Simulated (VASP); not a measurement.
# TlPb in VASP: work function with PBE

Aim: the work function of TlPb with PBE.

Program: VASP 6.6.1. These are calculated values, not measurements. Logs are shortened: lines on timing, memory, paths and dates and some standing lists are left out, and cuts for length are marked.

## 1. The undisturbed slab

The cell holds a slab with vacuum, 8 atoms: a = 3.486 Å, b = 6.152 Å, c = 23.559 Å, α = 90.00°, β = 90.00°, γ = 90.00°.

## 2. Work function, PBE (the (0 1 2) slab of TlPb, cut from the database cell, not relaxed)

INCAR reads:

```
SYSTEM = TlPb
  PREC = Accurate
  ENCUT = 520
  EDIFF = 1E-6
  ISMEAR = 0
  SIGMA = 0.05
  LREAL = .FALSE.
  LASPH = .TRUE.
  NELM = 100
  ALGO = Fast
  ISIF = 2
  LWAVE = .FALSE.
  LCHARG = .TRUE.
  LDIPOL = .TRUE.
  IDIPOL = 3
  DIPOL = 0.5 0.5 0.500
  GGA = PE
  LELF = .TRUE.
  LVHAR = .TRUE.
  LVACPOTAV = .TRUE.
```

KPOINTS reads:

```
Automatic mesh
0
G
  8 5 1
  0 0 0
```

POSCAR reads:

```
TlPb
1.0
    3.4863518008      0.0000000000      0.0000000000
    0.0000000000      6.1518339313      0.0000000000
    0.0000000000      0.0000000000     23.5592389402
Tl Pb
4 4
Direct
    0.0000000000      0.3394156510      0.3183464465
    0.5000000000      0.1788313019      0.4394488155
    0.0000000000      0.0182469529      0.5605511845
    0.5000000000      0.8576626038      0.6816535535
    0.5000000000      0.8394156510      0.3183464465
    0.0000000000      0.6788313019      0.4394488155
    0.5000000000      0.5182469529      0.5605511845
    0.0000000000      0.3576626038      0.6816535535
```

Potentials or basis: VASP PAW PBE potentials, release 64 (Tl_d, Pb_d).

Started as:

```bash
$ cat potpaw_PBE.64/Tl_d/POTCAR potpaw_PBE.64/Pb_d/POTCAR > POTCAR
$ mpirun -np 1 vasp_std > vasp.out
```

OUTCAR:

```text
SYSTEM = TlPb
   PREC = Accurate
   ENCUT = 520
   EDIFF = 1E-6
   ISMEAR = 0
   LREAL = .FALSE.
   LASPH = .TRUE.
   NELM = 100
   ISIF = 2
   GGA = PE

 ion  position               nearest neighbor table
   1  0.000  0.339  0.318-   2 3.49   2 3.49   5 3.54   5 3.54   5 3.54   5 3.54   6 3.54
   2  0.500  0.179  0.439-   3 3.49   3 3.49   1 3.49   1 3.49   6 3.54   6 3.54   6 3.54   6 3.54
                             5 3.54   7 3.54
   3  0.000  0.018  0.561-   2 3.49   2 3.49   4 3.49   4 3.49   7 3.54   7 3.54   7 3.54   7 3.54
                             8 3.54   6 3.54
   4  0.500  0.858  0.682-   3 3.49   3 3.49   8 3.54   8 3.54   8 3.54   8 3.54   7 3.54
   5  0.500  0.839  0.318-   6 3.49   6 3.49   1 3.54   1 3.54   1 3.54   1 3.54   2 3.54
   6  0.000  0.679  0.439-   7 3.49   7 3.49   5 3.49   5 3.49   2 3.54   2 3.54   2 3.54   2 3.54
                             1 3.54   3 3.54
   7  0.500  0.518  0.561-   6 3.49   6 3.49   8 3.49   8 3.49   3 3.54   3 3.54   3 3.54   3 3.54
                             4 3.54   2 3.54
   8  0.000  0.358  0.682-   7 3.49   7 3.49   4 3.54   4 3.54   4 3.54   4 3.54   3 3.54

  LATTYP: Found a simple orthorhombic cell.
 ALAT       =     3.4863518008
 B/A-ratio  =     1.7645476655
 C/A-ratio  =     6.7575621413

  Lattice vectors:

 A1 = (   3.4863518008,   0.0000000000,   0.0000000000)
 A2 = (   0.0000000000,   6.1518339313,   0.0000000000)
 A3 = (   0.0000000000,   0.0000000000,  23.5592389402)

Analysis of symmetry for initial positions (statically):
=====================================================================
 Subroutine PRICEL returns:
 Original cell was already a primitive cell.

 Routine SETGRP: Setting up the symmetry group for a
 simple orthorhombic supercell.

 Subroutine GETGRP returns: Found  4 space group operations
 (whereof  2 operations were pure point group operations)
 out of a pool of  8 trial point group operations.

The static configuration has the point symmetry C_1h.
 The point group associated with its full space group is C_2h.

Analysis of symmetry for dynamics (positions and initial velocities):
=====================================================================
 Subroutine PRICEL returns:
 Original cell was already a primitive cell.

 Routine SETGRP: Setting up the symmetry group for a
 simple orthorhombic supercell.

 Subroutine GETGRP returns: Found  4 space group operations
 (whereof  2 operations were pure point group operations)
 out of a pool of  8 trial point group operations.

The dynamic configuration has the point symmetry C_1h.
 The point group associated with its full space group is C_2h.

 Subroutine INISYM returns: Found  4 space group operations
 (whereof  2 operations are pure point group operations),
 and found     1 'primitive' translations

----------------------------------------------------------------------------------------

                                     Primitive cell

  volume of cell :     505.2858

  direct lattice vectors                    reciprocal lattice vectors
     3.486351801  0.000000000  0.000000000     0.286832786  0.000000000  0.000000000
     0.000000000  6.151833931  0.000000000     0.000000000  0.162553153  0.000000000
     0.000000000  0.000000000 23.559238940     0.000000000  0.000000000  0.042446193

  length of vectors
     3.486351801  6.151833931 23.559238940     0.286832786  0.162553153  0.042446193

  position of ions in fractional coordinates (direct lattice)
     0.000000000  0.339415651  0.318346447
     0.500000000  0.178831302  0.439448816
     0.000000000  0.018246953  0.560551184
     0.500000000  0.857662604  0.681653553
     0.500000000  0.839415651  0.318346447
     0.000000000  0.678831302  0.439448816
     0.500000000  0.518246953  0.560551184
     0.000000000  0.357662604  0.681653553

  ion indices of the primitive-cell ions
   primitive index   ion index
                 1           1
                 2           2
                 3           3
                 4           4
                 5           5
                 6           6
                 7           7
                 8           8

----------------------------------------------------------------------------------------

 KPOINTS: Automatic mesh

Automatic generation of k-mesh.
 Grid dimensions read from file:
 generate k-points for:    8    5    1

 Generating k-lattice:

  Cartesian coordinates                     Fractional coordinates (reciprocal lattice)
     0.035854098  0.000000000  0.000000000     0.125000000  0.000000000  0.000000000
     0.000000000  0.032510631  0.000000000     0.000000000  0.200000000  0.000000000
     0.000000000  0.000000000  0.042446193     0.000000000  0.000000000  1.000000000

  Length of vectors
     0.035854098  0.032510631  0.042446193

  Shift w.r.t. Gamma in fractional coordinates (k-lattice)
     0.000000000  0.000000000  0.000000000

 Subroutine IBZKPT returns following result:
 ===========================================

 Found     15 irreducible k-points:

 Following reciprocal coordinates:
            Coordinates               Weight
  0.000000  0.000000  0.000000      1.000000
  0.125000  0.000000  0.000000      2.000000
  0.250000  0.000000  0.000000      2.000000
  0.375000  0.000000  0.000000      2.000000
  0.500000  0.000000  0.000000      1.000000
  0.000000  0.200000  0.000000      2.000000
  0.125000  0.200000  0.000000      4.000000
  0.250000  0.200000  0.000000      4.000000
  0.375000  0.200000  0.000000      4.000000
  0.500000  0.200000  0.000000      2.000000
  0.000000  0.400000  0.000000      2.000000
  0.125000  0.400000  0.000000      4.000000
  0.250000  0.400000  0.000000      4.000000
  0.375000  0.400000  0.000000      4.000000
  0.500000  0.400000  0.000000      2.000000
   k-points           NKPTS =     15   k-points in BZ     NKDIM =     15   number of bands    NBANDS=     64
   number of dos      NEDOS =    301   number of ions     NIONS =      8
   total plane-waves  NPLWV = 241920
   dimension x,y,z NGX =    28 NGY =   48 NGZ =  180
   dimension x,y,z NGXF=    56 NGYF=   96 NGZF=  360
   ions per type =               4   4
   NGX,Y,Z   is equivalent  to a cutoff of  13.35, 12.97, 12.70 a.u.
   NGXF,Y,Z  is equivalent  to a cutoff of  26.70, 25.94, 25.40 a.u.
 SYSTEM =  TlPb
   PREC   = accura    normal or accurate (medium, high low for compatibility)
   ISTART =      0    job   : 0-new  1-cont  2-samecut
   ICHARG =      2    charge: 1-file 2-atom 10-const
   ISPIN  =      1    spin polarized calculation?
   LNONCOLLINEAR =      F non collinear calculations
   LSORBIT =      F    spin-orbit coupling
   LASPH  =      T    aspherical Exc in radial PAW
   ENCUT  =  520.0 eV  38.22 Ry    6.18 a.u.   6.48 11.44 43.80*2*pi/ulx,y,z
   NELM   =    100;   NELMIN=  2; NELMDL= -5     # of ELM steps
   EDIFF  = 0.1E-05   stopping-criterion for ELM
   LREAL  =      F    real-space projection
   EDIFFG = 0.1E-04   stopping-criterion for IOM
   NSW    =      0    number of steps for IOM
   IBRION =     -1    ionic relax: 0-MD 1-quasi-New 2-CG
   NFREE  =      0    steps in history (QN), initial steepest desc. (CG)
   ISIF   =      2    stress and relaxation
   ISYM   =      2    0-nonsym 1-usesym 2-fastsym
   POTIM  = 0.5000    time-step for ionic-motion
   TEBEG  =    0.0;   TEEND  =   0.0 temperature during run
   PSTRESS=    0.0 pullay stress
   NELECT =     108.0000    total number of electrons
   NUPDOWN=      -1.0000    fix difference up-down
   EMIN   =  10.00;   EMAX   =-10.00  energy-range for DOS
   EFERMI =   0.00;   METHOD = LEGACY
   ISMEAR =     0;   SIGMA  =   0.05  broadening in eV -4-tet -1-fermi 0-gaus
   EFERMI_NEDOS =   21; number of points for ismear=-14 and -15
   IALGO  =     68    algorithm
   IMIX   =      4    mixing-type and parameters
     AMIX     =   0.40;   BMIX     =  1.00
     AMIX_MAG =   1.60;   BMIX_MAG =  1.00
  volume/ion in A,a.u.               =      63.16       426.23
  Fermi-wavevector in a.u.,A,eV,Ry     =   0.978822  1.849705 13.035640  0.958093
  Thomas-Fermi vector in A             =   2.109627
   LORBIT       =      0    0 simple, 1 ext, 2 COOP (PROOUT), +10 PAW based schemes
   GGA     = PE    functional components
   LHFCALC =     F    Hartree Fock is set to
   AEXX    =    0.0000 exact exchange contribution
   IVDW    =     0    specifies the selected vdW correction
   LEPSILON=     F    determine dielectric tensor
   LRPA    =     F    only Hartree local field effects (RPA)
 non-spin polarized calculation
 RMM-DIIS sequential band-by-band and
 Gauss-broadening in eV      SIGMA  =   0.05
  energy-cutoff  :      520.00
  volume of cell :      505.29
 maximum number of plane-waves:     13675
 NGX is ok and might be reduce to    28
   NGX = 13   NGY = 23   NGZ = 87

 dipolmoment           0.000000      0.000000      0.000000 electrons x Angstroem

 number of electron     108.0000010 magnetization

 dipolmoment           0.000000      0.000000     -0.000000 electrons x Angstroem

 Free energy of the ion-electron system (eV)
  ---------------------------------------------------
  ext. energy  EPLUGINS =         0.00000000
  ---------------------------------------------------
  free energy    TOTEN  =       -22.43545861 eV

  energy without entropy =      -22.42959370  energy(sigma->0) =      -22.43252616

 E-fermi :   1.2051     XC(G=0):  -5.4812

 val. band max:        1.2017992408   @ k =   0.1250   0.2000   0.0000
 cond. band min:       1.2542670589   @ k =   0.3750   0.0000   0.0000
 fundamental gap:      0.0524678181
 Fermi energy:         1.2051220219

 k-point     1 :       0.0000    0.0000    0.0000
  band No.  band energies     occupation
      1     -15.8283      2.00000
      2     -15.8236      2.00000
      3     -15.7637      2.00000
      4     -15.7503      2.00000
      5     -15.7205      2.00000
      6     -15.7158      2.00000
[... 56 lines left out ...]
     63       5.7583      0.00000
     64       6.2757      0.00000

 k-point     2 :       0.1250    0.0000    0.0000
  band No.  band energies     occupation
      1     -15.7897      2.00000
      2     -15.7863      2.00000
      3     -15.7405      2.00000
      4     -15.7325      2.00000
      5     -15.7262      2.00000
      6     -15.7129      2.00000
[... 56 lines left out ...]
     63       5.0769      0.00000
     64       5.6265      0.00000

 k-point     3 :       0.2500    0.0000    0.0000
  band No.  band energies     occupation
      1     -15.7559      2.00000
      2     -15.7534      2.00000
      3     -15.7238      2.00000
      4     -15.7203      2.00000
      5     -15.7053      2.00000
      6     -15.7028      2.00000
[... 793 lines left out ...]
     63       4.4491      0.00000
     64       4.6453      0.00000

 k-point    15 :       0.5000    0.4000    0.0000
  band No.  band energies     occupation
      1     -15.7928      2.00000
      2     -15.7928      2.00000
      3     -15.7468      2.00000
      4     -15.7468      2.00000
      5     -15.7374      2.00000
      6     -15.7374      2.00000
[... 56 lines left out ...]
     63       4.2455      0.00000
     64       4.2456      0.00000

------------------------ aborting loop because EDIFF is reached ----------------------------------------

  FORCE on cell =-STRESS in cart. coord.  units (eV):
  Direction    XX          YY          ZZ          XY          YZ          ZX
  --------------------------------------------------------------------------------------
  -------------------------------------------------------------------------------------
  Total       -0.6328923     -0.9114372      0.6909664      0.0000000     -0.0590865      0.0000000
  in kB       -2.0067965     -2.8900161      2.1909399      0.0000000     -0.1873535      0.0000000
  external PRESSURE =      -0.9019576 kB  Pullay stress =       0.0000000 kB

 VOLUME and BASIS-vectors are now :
 -----------------------------------------------------------------------------
  energy-cutoff  :      520.00
  volume of cell :      505.29
      direct lattice vectors                 reciprocal lattice vectors
     3.486351801  0.000000000  0.000000000     0.286832786  0.000000000  0.000000000
     0.000000000  6.151833931  0.000000000     0.000000000  0.162553153  0.000000000
     0.000000000  0.000000000 23.559238940     0.000000000  0.000000000  0.042446193

 POSITION                                       TOTAL-FORCE (eV/Angst)
 -----------------------------------------------------------------------------------
      0.00000      2.08803      7.50000         0.000000      0.037137     -0.189156
      1.74318      1.10014     10.35308         0.000000     -0.034391      0.071748
      0.00000      0.11225     13.20616         0.000000      0.034391     -0.071748
      1.74318      5.27620     16.05924         0.000000     -0.037137      0.189156
      1.74318      5.16395      7.50000         0.000000     -0.076900      0.147077
      0.00000      4.17606     10.35308         0.000000      0.172480     -0.230096
      1.74318      3.18817     13.20616         0.000000     -0.172480      0.230096
      0.00000      2.20028     16.05924         0.000000      0.076900     -0.147077
 -----------------------------------------------------------------------------------
    total drift:                                0.000000      0.000007     -0.000021

  FREE ENERGIE OF THE ION-ELECTRON SYSTEM (eV)
  ---------------------------------------------------
  free  energy   TOTEN  =       -22.4354586126 eV

  energy  without entropy=      -22.4295936977  energy(sigma->0) =      -22.43252616

 vacuum level on the upper side and lower side of the slab         4.990         4.990
```

Run time: 9.6 min. Hardware: 1 thread of Intel Xeon Platinum 8488C (Sapphire Rapids), shared host; peak memory 0.74 GiB.

What came out:

```
Free energy                     : -22.4355 eV
Largest force                   : 0.288 eV/Å
Band gap on the k mesh          : none (metal or under the smearing width)
Work function of the upper face : 3.78 eV
Work function of the lower face : 3.78 eV
```

Forces in eV/Å, atoms in the order of the input:
```
Tl   0.000  0.037 -0.189
Tl   0.000 -0.034  0.072
Tl   0.000  0.034 -0.072
Tl   0.000 -0.037  0.189
Pb   0.000 -0.077  0.147
Pb   0.000  0.172 -0.230
Pb   0.000 -0.172  0.230
Pb   0.000  0.077 -0.147
```
